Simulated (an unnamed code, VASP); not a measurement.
# YN (Fm-3m) in two plane-wave programs

Wanted: the spread between two codes on one cell, functional and k mesh. The cell is taken from a series of runs on this material, whose earlier steps may have relaxed, scaled, displaced or heated it; both programs get it as it stands.

Calculated with the unnamed code; plane waves, with VASP 6.6.1 beside it; HSE06.

## Step 1: Starting point

Symmetry: Fm-3m, No. 225, cubic system. The conventional cell has a = 4.857 Å, b = 4.857 Å, c = 4.857 Å, α = 90.00°, β = 90.00°, γ = 90.00°. Nearest to Y lie 6 N at 2.43 Å. N has 6 Y at 2.43 Å nearest. Farther neighbours and most contacts between anions are not listed.

As a file:

```cif
data_structure
_symmetry_space_group_name_H-M 'Fm-3m'
_symmetry_Int_Tables_number 225
_cell_length_a 4.8566
_cell_length_b 4.8566
_cell_length_c 4.8566
_cell_angle_alpha 90.000
_cell_angle_beta 90.000
_cell_angle_gamma 90.000
_cell_volume 114.55
loop_
_atom_site_label
_atom_site_type_symbol
_atom_site_symmetry_multiplicity
_atom_site_Wyckoff_symbol
_atom_site_fract_x
_atom_site_fract_y
_atom_site_fract_z
_atom_site_occupancy
Y1 Y 4 a 0.00000 0.00000 0.00000 1
N1 N 4 b 0.50000 0.00000 0.00000 1
```

## Step 2: unnamed code: single point, HSE06

The unnamed code runs on its PAW soft_1 files.

With cell and atoms fixed, the geometry can't cause a difference; cores, projectors, grids and the points listed under the comparison can.

input.yaml

```yaml
crystal:
  lattice:
    - [0.0, 2.4283122461, 2.4283122461]
    - [2.4283122461, 0.0, 2.4283122461]
    - [2.4283122461, 2.4283122461, 0.0]
  atoms:
    - { symbol: "Y", position: [0.0, 0.0, 0.0] }
    - { symbol: "N", position: [0.5, 0.5, 0.5] }
basis:
  ecutwfc: 420
  xc_grid: 2
hamiltonian:
  xc: hse06
  pseudopotentials: { kind: paw, paw: { folder: soft_1 } }
kpoints:
  mp_grid: { grid: [8, 8, 8] }
scf:
  occupations: { method: fermi_dirac, width: 0.05 }
  max_iter: 150
output:
  forces: true
  stress: true
checkpoint:
  write: "../hse06.run"
  compress: false
  write_wavefunctions: false
  write_every: 100000
```

On the command line:

```console
dft run input.yaml --threads 4 --pin off --max-ram 15073MiB --backend cpu --events-out ev --progress --plain --runs-dir out
```

Numbers of over 12 decimals in the logs are rounded to 6 here.

What it wrote:

```text
Warning: output.stress: scf.convergence.dr2_threshold = 1e-7 eV (the SCF's general default) is looser than the 2e-10 eV advised for a printed stress (1e-10 eV for each atom of the cell: 2). What an SCF threshold leaves in a stress goes as its square root, and in the free energy as the threshold itself, and one threshold admits the most on a small cell: [figures from the program's tests cut] Set scf.convergence.dr2_threshold to 2e-10 eV or tighter. The threshold is an SCF's pass mark: one that does not reach it within its budget of iterations ends unconverged, or closes short of it on a stop that the run arms, and scf.convergence.dr2_threshold's page says what that costs each kind of run
Warning: output.stress: scf.exx.energy_threshold = 1e-6 eV is looser than the 2e-8 eV advised for a stress under a hybrid functional (1e-8 eV for each atom of the cell: 2). Every SCF of the exchange loop can meet its threshold on dr2 while the loop round them stops early: no threshold on dr2 bounds what that leaves in the stress. Set scf.exx.energy_threshold to 2e-8 eV or tighter. The threshold is the loop's pass mark: a loop that does not reach it within its budget of cycles ends unconverged, and scf.exx.energy_threshold's page has the law
Engine: dft, aarch64-unknown-linux-gnu
Pseudopotentials: kind: paw
Pseudopotential: Y, paw, valence charge 11, recommended cutoff 420 eV (normal), soft_1/Y.paw
Pseudopotential: N, paw, valence charge 5, recommended cutoff 420 eV (normal), soft_1/N.paw
Functional definition: HSE06
  parameter a = 0.25
  parameter omega = 0.11/bohr
  exchange = pbe_x - a*pbe_x_sr(omega) + a*exact_x_sr(omega)
  correlation = pbe_c
Crystal: 2 atoms, lattice volume = 28.638 Å³
Basis set: ecut = 420 eV, 537 PW (Γ), exchange–correlation on 48×48×48 points (8 copies of the dense FFT grid, shifted against one another)
Bands: 12, of which v1, the nominal top of the filled ones, is band 8 counted from 1 (7 counted from 0)
Symmetry: 48 space group operations
Space group: Fm-3m (ITA 225), of the structure as read, at distance tolerance 3.1e-5 Å
k-points: 29 of 512
Non-local potential: Y, projectors of the file, l = 0: 3, l = 1: 2, l = 2: 2, l = 3: 1
Non-local potential: N, projectors of the file, l = 0: 2, l = 1: 2, l = 2: 1
PAW form: soft (Blöchl's): semilocal exchange-correlation on the pseudo side does not see the compensation charge
PAW frozen core: Y, regenerated for the run's functional, and the local potential with it (the file was generated under x = pbe(κ = 0.804, μ = 0.219515), c = pbe(β = 0.066725))
PAW frozen core: N, regenerated for the run's functional, and the local potential with it (the file was generated under x = pbe(κ = 0.804, μ = 0.219515), c = pbe(β = 0.066725))
PAW one-centre angular grid: Y, 590 points (default); XC on 64 Gauss nodes
PAW one-centre angular grid: N, 110 points (default); XC on 64 Gauss nodes
Initial density: superposition of atomic densities (chi_scale 0.1, normalization cell, long waves kept (reshape's long-wave potential 0.00 eV rms))
Initial wavefunctions: pseudopotential atomic-orbital guess
Functional: x = pbe(κ = 0.804, μ = 0.219515), c = pbe(β = 0.066725), warm-up for x = pbe(κ = 0.804, μ = 0.219515) + 0.25 (exact − pbe) at short range (hse, ω = 0.207870 Å⁻¹), c = pbe(β = 0.066725); HSE06 as pw.x's `hse` composes it (authors' and Libxc's form: `xc: wpbeh`)
SCF iter   1: F=—  HF=-4236.215039 eV  |F-HF|=—  |Δ(HF+E_count)|=         —  Δρ=5.02e-2  dr2=9.99e-1  ethr=1.00e-1  ⟨swp⟩=3.2  Hψ=935  notcnv=0
preconditioner: auto → none  [insulator: Δε(μ)=0.828 eV  Ē_g=17.286 eV  σ=0.050 eV  W_gap=1.00  n_scr=8 (ndim 8)  ℏωp=26.0 eV  f_vac=0.000  D(μ)=0.00/eV (n_scr^D=0)]
SCF iter   2: F=—  HF=-4236.080176 eV  |F-HF|=—  |Δ(HF+E_count)|=   1.35e-1  Δρ=2.05e-2  dr2=1.16e-1  ethr=6.24e-3  ⟨swp⟩=2.9  Hψ=736  notcnv=0  defer=1
iter 3 solved again at ethr=1.43e-5 eV; its pass at ethr=7.28e-4 eV (dr2=2.30e-3 eV) is discarded
SCF iter   3: F=—  HF=-4236.085694 eV  |F-HF|=—  |Δ(HF+E_count)|=   5.52e-3  Δρ=4.05e-3  dr2=2.22e-3  ethr=1.43e-5  ⟨swp⟩=2.8  Hψ=1525  notcnv=0
SCF iter   4: F=—  HF=-4236.086441 eV  |F-HF|=—  |Δ(HF+E_count)|=   7.47e-4  Δρ=5.42e-4  dr2=9.33e-5  ethr=1.38e-5  ⟨swp⟩=2.0  Hψ=593  notcnv=0
SCF iter   5: F=—  HF=-4236.086444 eV  |F-HF|=—  |Δ(HF+E_count)|=   2.82e-6  Δρ=1.71e-4  dr2=9.41e-6  ethr=5.83e-7  ⟨swp⟩=3.0  Hψ=634  notcnv=0
SCF iter   6: F=—  HF=-4236.086442 eV  |F-HF|=—  |Δ(HF+E_count)|=   1.71e-6  Δρ=3.14e-5  dr2=3.28e-7  ethr=5.88e-8  ⟨swp⟩=3.1  Hψ=691  notcnv=0
SCF iter   7: F=—  HF=-4236.086442 eV  |F-HF|=—  |Δ(HF+E_count)|=   3.68e-8  Δρ=1.98e-6  dr2=1.21e-9  ethr=2.05e-9  ⟨swp⟩=3.0  Hψ=657  notcnv=0
SCF iter   8: F=-4236.086442 eV  HF=-4236.086442 eV  |F-HF|=2.47e-10  |Δ(HF+E_count)|=  6.62e-10  Δρ=9.02e-7  dr2=2.87e-10  ethr=7.58e-12  ⟨swp⟩=4.2  Hψ=874  notcnv=0
SCF 1 converged in 8 iterations: F = -4236.086442 eV  dr2 = 2.87e-10
  greatest PAW one-centre occupation: 0.993 electrons in one spin orbital (limit 2), on the Y atom at site 0 (counted from 0), in its partial waves of l = 0
Initial density: handed on by an earlier stage of this run
Initial wavefunctions: those handed on with the density
Functional: x = pbe(κ = 0.804, μ = 0.219515) + 0.25 (exact − pbe) at short range (hse, ω = 0.207870 Å⁻¹), c = pbe(β = 0.066725); HSE06 as pw.x's `hse` composes it (authors' and Libxc's form: `xc: wpbeh`)
Exchange kernel: α = 0.2500, screened, ω = 0.2079 Å⁻¹, Wigner–Seitz truncation, v(0) = 1046.9004 eV·Å³, q-mesh 8×8×8, nearest image of the exchange supercell L = 27.47 Å, pair-density grid 15×15×15, without the augmentation charges, whose exchange is taken in its separable form by FFT convolution over the k-point mesh (sized by the pseudopotential files, 20×20×20 at the most), smooth part of the exact exchange by density-matrix convolution
Frozen-core exchange: fock
iter 1 solved again at ethr=1.78e-4 eV; its pass at ethr=1.00e-1 eV (dr2=2.84e-2 eV) is discarded
SCF iter   1: F=—  HF=-4238.580473 eV  |F-HF|=—  |Δ(HF+E_count)|=         —  Δρ=9.14e-3  dr2=3.96e-2  ethr=1.78e-4  ⟨swp⟩=4.0  Hψ=1592  notcnv=0
preconditioner: auto → none  [insulator: Δε(μ)=1.139 eV  Ē_g=19.289 eV  σ=0.050 eV  W_gap=1.00  n_scr=8 (ndim 8)  ℏωp=26.0 eV  f_vac=0.000  D(μ)=0.00/eV (n_scr^D=0)]
SCF iter   2: F=—  HF=-4238.572223 eV  |F-HF|=—  |Δ(HF+E_count)|=   8.25e-3  Δρ=8.28e-3  dr2=1.76e-2  ethr=1.78e-4  ⟨swp⟩=3.8  Hψ=922  notcnv=0
SCF iter   3: F=—  HF=-4238.568605 eV  |F-HF|=—  |Δ(HF+E_count)|=   3.62e-3  Δρ=2.45e-3  dr2=2.28e-3  ethr=8.75e-5  ⟨swp⟩=3.0  Hψ=773  notcnv=0
SCF iter   4: F=—  HF=-4238.576297 eV  |F-HF|=—  |Δ(HF+E_count)|=   7.69e-3  Δρ=1.52e-3  dr2=1.04e-3  ethr=7.15e-6  ⟨swp⟩=3.9  Hψ=834  notcnv=0
SCF iter   5: F=—  HF=-4238.576018 eV  |F-HF|=—  |Δ(HF+E_count)|=   2.79e-4  Δρ=2.84e-4  dr2=3.47e-5  ethr=6.14e-6  ⟨swp⟩=2.9  Hψ=634  notcnv=0
SCF iter   6: F=-4238.576122 eV  HF=-4238.576124 eV  |F-HF|=1.94e-6  |Δ(HF+E_count)|=   1.05e-4  Δρ=1.32e-4  dr2=4.33e-6  ethr=1.49e-7  ⟨swp⟩=3.6  Hψ=833  notcnv=0
SCF 2 stopped early in 6 iterations: F = -4238.576122 eV  dr2 = 4.33e-6
  greatest PAW one-centre occupation: 0.995 electrons in one spin orbital (limit 2), on the Y atom at site 0 (counted from 0), in its partial waves of l = 0
hybrid outer 1: dexx = +9.006e-3 eV, tail = 1.85e-5 eV
Exchange kernel: α = 0.2500, screened, ω = 0.2079 Å⁻¹, Wigner–Seitz truncation, v(0) = 1046.9004 eV·Å³, q-mesh 8×8×8, nearest image of the exchange supercell L = 27.47 Å, pair-density grid 15×15×15, without the augmentation charges, whose exchange is taken in its separable form by FFT convolution over the k-point mesh (sized by the pseudopotential files, 20×20×20 at the most), smooth part of the exact exchange by density-matrix convolution
Frozen-core exchange: fock
SCF iter   1: F=—  HF=-4238.576158 eV  |F-HF|=—  |Δ(HF+E_count)|=         —  Δρ=8.96e-5  dr2=9.74e-7  ethr=5.79e-7  ⟨swp⟩=4.7  Hψ=925  notcnv=0
preconditioner: auto → none  [insulator: Δε(μ)=1.050 eV  Ē_g=19.284 eV  σ=0.050 eV  W_gap=1.00  n_scr=8 (ndim 8)  ℏωp=26.0 eV  f_vac=0.000  D(μ)=0.00/eV (n_scr^D=0)]
SCF iter   2: F=—  HF=-4238.576158 eV  |F-HF|=—  |Δ(HF+E_count)|=   2.16e-7  Δρ=3.38e-5  dr2=1.07e-7  ethr=5.70e-9  ⟨swp⟩=3.1  Hψ=699  notcnv=0
SCF iter   3: F=—  HF=-4238.576158 eV  |F-HF|=—  |Δ(HF+E_count)|=   2.45e-7  Δρ=1.72e-5  dr2=9.86e-8  ethr=3.81e-10  ⟨swp⟩=3.9  Hψ=824  notcnv=0
SCF iter   4: F=-4238.576158 eV  HF=-4238.576158 eV  |F-HF|=5.46e-12  |Δ(HF+E_count)|=   2.48e-8  Δρ=4.46e-7  dr2=3.25e-10  ethr=3.81e-10  ⟨swp⟩=3.0  Hψ=692  notcnv=0
SCF 3 converged in 4 iterations: F = -4238.576158 eV  dr2 = 3.25e-10
  Residual-converged pass: ⟨swp⟩=3.2  Hψ=685  notcnv=0  max |occ|·‖R‖ = 1.9e-6 eV (tolerance 2.4e-6 eV)  dr2=3.47e-10  dr2_onsite=4.15e-12  max |Δocc| = 2.8e-15
hybrid outer 2: dexx = +3.811e-7 eV, tail = 6.95e-9 eV, Δε = 2.06e-3 eV (about 4.60e-5 eV left of the loop's levels)
hybrid SCF converged: 2 outer / 10 inner (+8 warm-up), last move |dexx| = 3.81e-7 eV, tail = 6.95e-9 eV
Stability not checked: this state was not tested for a lower state beside it, because the functional holds exact exchange (a hybrid, or Hartree-Fock), whose exchange loop this test does not read (fock_operator; see scf.lower_state_search)
Free energy (F): -4238.576158 eV
Frozen-core exchange: fock
Harris-Foulkes:  -4238.576158 eV  (|F-HF|=5.46e-12)
Internal energy: -4238.576157 eV  (E = F + TS)
E sigma→0 (E₀):  -4238.576158 eV
Entropy (-TS):   -0.000000 eV (-0.000 meV/atom)
Fermi energy:    12.210364 eV
--- Per-component energies (eV) ---
  E_band       = -71.668339
  E_kinetic    = 447.183746
  E_local      = -567.756742  (includes V_loc(G=0)·N_el)
  E_nonlocal   = 59.412459
  E_hartree    = 179.078645
  E_xc         = -192.989224
  E_vxc        = -226.257265  (∫ρ·V_xc dr)
  E_exx        = -40.830755  (= α·E_x^exact, valence–valence)
  E_paw        = -2952.213746  (= ΣΔE_a)
  E_vpaw       = -60.747163  (= ΣTr[D̂ρ^β])
  E_aug_tail   = 0.000866  (compensation charges beyond the density's cutoff)
  E_ewald      = -1170.058661
  E_core_change = -0.402745  (= ΣΔE_core)
  E_smearing   = -0.000000  (= −TS)
  E_closure    = 0.000000  (closes the sum)
  Σ components = -4238.576158   (vs F -4238.576158, Δ=-9.09e-13)
--- Forces (eV/Å), atoms counted from 1 ---
  atom   1  Y     -0.00000000     0.00000000     0.00000000
  atom   2  N      0.00000000    -0.00000000    -0.00000000
  max |Σ_I F_I| component: 4.86e-30 eV/Å
--- Stress (GPa, compression-positive) ---
        2.774727       0.000000      -0.000000
       -0.000000       2.774727       0.000000
       -0.000000      -0.000000       2.774727
  P = ⅓ Tr σ = 2.7747 GPa (27.747 kbar)
--- Band table (eV; the first three rows and the last of 29) ---
  k-point 0: bands = ["-31.7405", "-10.0175", "-10.0175", "-10.0175", "-2.7356", "11.6848", "11.6848", "11.6848", "16.0330", "16.0330"]
  k-point 1: bands = ["-31.7200", "-10.2505", "-10.0302", "-10.0302", "-2.4186", "10.7235", "11.1439", "11.1439", "16.1294", "16.4444"]
  k-point 2: bands = ["-31.6700", "-10.7559", "-10.0607", "-10.0607", "-1.6889", "9.0264", "10.1685", "10.1685", "16.5560", "17.5137"]
  k-point 28: bands = ["-31.5529", "-10.7072", "-10.7072", "-10.5159", "-1.6844", "9.2710", "9.9713", "9.9713", "16.9511", "16.9511"]
  guard bands above this table: 2 of the run's 12 bands. The solve was not asked for them (output.publish_guard_bands: true or output.eigenvalues: true publishes all)
```

Elapsed: 11 s, on 4 threads of Arm Neoverse V1, shared host; peak memory 1.6 GiB.

Reading the cycles: dr2 is the Hartree energy of the density residual (eV), the measure of convergence; HF is the Harris–Foulkes estimate of the energy, which meets the free energy F at convergence.

The run ends at a pressure of 2.77 GPa.

(Part 1 of 2 ends here.)

[Lines on the potential files, build, host, timing and source positions are cut from VASP's logs without a mark.]

[Logs are printed without paths, hosts, clocks, repeated set-up lines and the standing remarks that a program may print on its own settings, such as how far it seeks lower states.]

[Hosts, paths, dates, database ids (printed as entryN), source tags and the programs' standing remarks are cut or masked in the printed files.]

[VASP runs that did not converge can be left out without a line of their own.]
